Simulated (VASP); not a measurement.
Here is a VASP 6.6.1 calculation.

INCAR

```
SYSTEM = Na8Al7Si8
PREC     = Accurate       ! precision mode
ENCUT    = 520            ! plane-wave cutoff, eV
EDIFF    = 1E-7           ! SCF threshold, eV
ISMEAR   = -1             ! smearing method
SIGMA    = 0.05           ! smearing width, eV
LREAL    = Auto         
LASPH    = .TRUE.         ! aspherical terms in the spheres
NELM     = 100            ! most SCF steps
ALGO     = Fast           ! electronic algorithm
ISIF     = 2              ! what is computed and relaxed
LWAVE    = .FALSE.        ! write WAVECAR
LCHARG   = .FALSE.        ! write CHGCAR
GGA      = PE             ! functional
NBANDS   = 72             ! bands
```

File KPOINTS:

```
Automatic mesh
0
G
  2 2 2
  0 0 0
```

File POSCAR:

```
Na8Al7Si8
1.0
    8.1878860000      0.0000000000      0.0000000000
    0.0000000000      8.1878860000      0.0000000000
    0.0000000000      0.0000000000      7.3057320000
Al Si Na
7 8 8
Direct
    0.3675114676      0.1220743669     -0.0103692553
    0.1340038198      0.3789466536      0.0085020912
    0.2507302862      0.7504819925     -0.0009918240
    0.8827723053      0.1185011613     -0.0009417263
    0.6187633780      0.3825063026     -0.0009404944
    0.8792021530      0.6337433130      0.0085000381
    0.6223293778      0.8672509607     -0.0103755517
    0.1274126191      0.1155489952      0.2068771480
    0.3741099962      0.3855057337      0.7912578781
    0.1142117758      0.6139572534      0.2383145180
    0.3873298920      0.8870831861      0.7598039457
    0.6211738903      0.1209075212      0.1982400942
    0.8803544651      0.3800977444      0.7998698830
    0.6157996093      0.6271508910      0.2068748210
    0.8857583020      0.8738502221      0.7912554142
    0.1257952297      0.1283041801      0.6332761727
    0.3757486365      0.3727192831      0.3648443441
    0.1218114175      0.6215537197      0.6348298843
    0.3796850616      0.8794285851      0.3632449151
    0.6323649352      0.1320994210      0.6326506365
    0.8691709924      0.3689139052      0.3654553712
    0.6285615115      0.6255407073      0.6332754883
    0.8729813776      0.8754899616      0.3648422910
```

Potentials or basis: VASP PAW PBE potentials, release 64 (Al, Si, Na_pv).

Run with:

```sh
$ cat potpaw_PBE.64/Al/POTCAR potpaw_PBE.64/Si/POTCAR potpaw_PBE.64/Na_pv/POTCAR > POTCAR
$ mpirun -np 1 vasp_std > vasp.out
```

Task: Predict the pressure.

Result: 0.5 GPa.

Task: Estimate the band gap on the k mesh.

Result: None (metal or under the smearing width).

Task: Estimate the largest force.

Result: 0.025 eV/Å.

Stress tensor (GPa, compression positive):
```
-0.32  0.45 -0.04
 0.45 -0.32 -0.04
-0.04 -0.04  1.99
```

Caveat: the k mesh is coarse (spacing up to 0.43 Å⁻¹), so the values aren't converged.

Run time: the PBE single point behind this (23 atoms in its input) took 6.4 min of wall time on one MPI rank of Intel Xeon Platinum 8259CL (Skylake/Cascade Lake). The host was shared with other jobs.
